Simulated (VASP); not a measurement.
Input of a VASP 6.6.1 run:

POSCAR

```
BePd
1.0
    2.8130000000      0.0000000000      0.0000000000
    0.0000000000      2.8130000000      0.0000000000
    0.0000000000      0.0000000000      2.9255200000
Be Pd
1 1
Direct
    0.0000000000      0.0000000000      0.0000000000
    0.5000000000      0.5000000000      0.5000000000
```

INCAR.step1

```
PREC = Accurate
ENCUT = 520
ISMEAR = 0
SIGMA = 0.15
LREAL = F
LASPH = T
NELM = 100
NBANDS = 13
GGA = PE
ALGO = Normal
EDIFF = 1E-4
LWAVE = T
LCHARG = F
```

File INCAR.step2:

```
PREC = Accurate
ENCUT = 520
EDIFF = 1E-7
ISMEAR = 0
SIGMA = 0.15
LREAL = F
LASPH = T
NELM = 100
ALGO = Normal
ISIF = 2
LWAVE = F
LCHARG = F
METAGGA = R2SCAN
LMIXTAU = T
NBANDS = 13
ISTART = 1
```

Contents of KPOINTS:

```
regular mesh
0
Gamma
  16 16 16
```

Potentials or basis: VASP PAW PBE potentials, release 64 (Be, Pd).

Command:

```console
$ cat potpaw_PBE.64/Be/POTCAR potpaw_PBE.64/Pd/POTCAR > POTCAR
$ cp INCAR.step1 INCAR
$ mpirun -np 1 vasp_std > vasp.out
$ cp INCAR.step2 INCAR
$ mpirun -np 1 vasp_std > vasp.out
```

Q: Predict the pressure.

A: -6.3 GPa.

Q: What does it give for the band gap on the k mesh?

A: Zero (bands 6 and 7 overlap by 6.39 eV).

Caveat: the cell differs from its parent crystal (strain +0.000 along x and y, +0.040 along z); the cell stands under tension; the PAW data sets were made with another functional, which shifts forces and pressure a little.

Cost: the r2SCAN single point behind this (2 atoms in its input) took 4.2 min (wall time) on one MPI rank of Intel Xeon Platinum 8259CL (Skylake/Cascade Lake). The host was shared with other jobs.
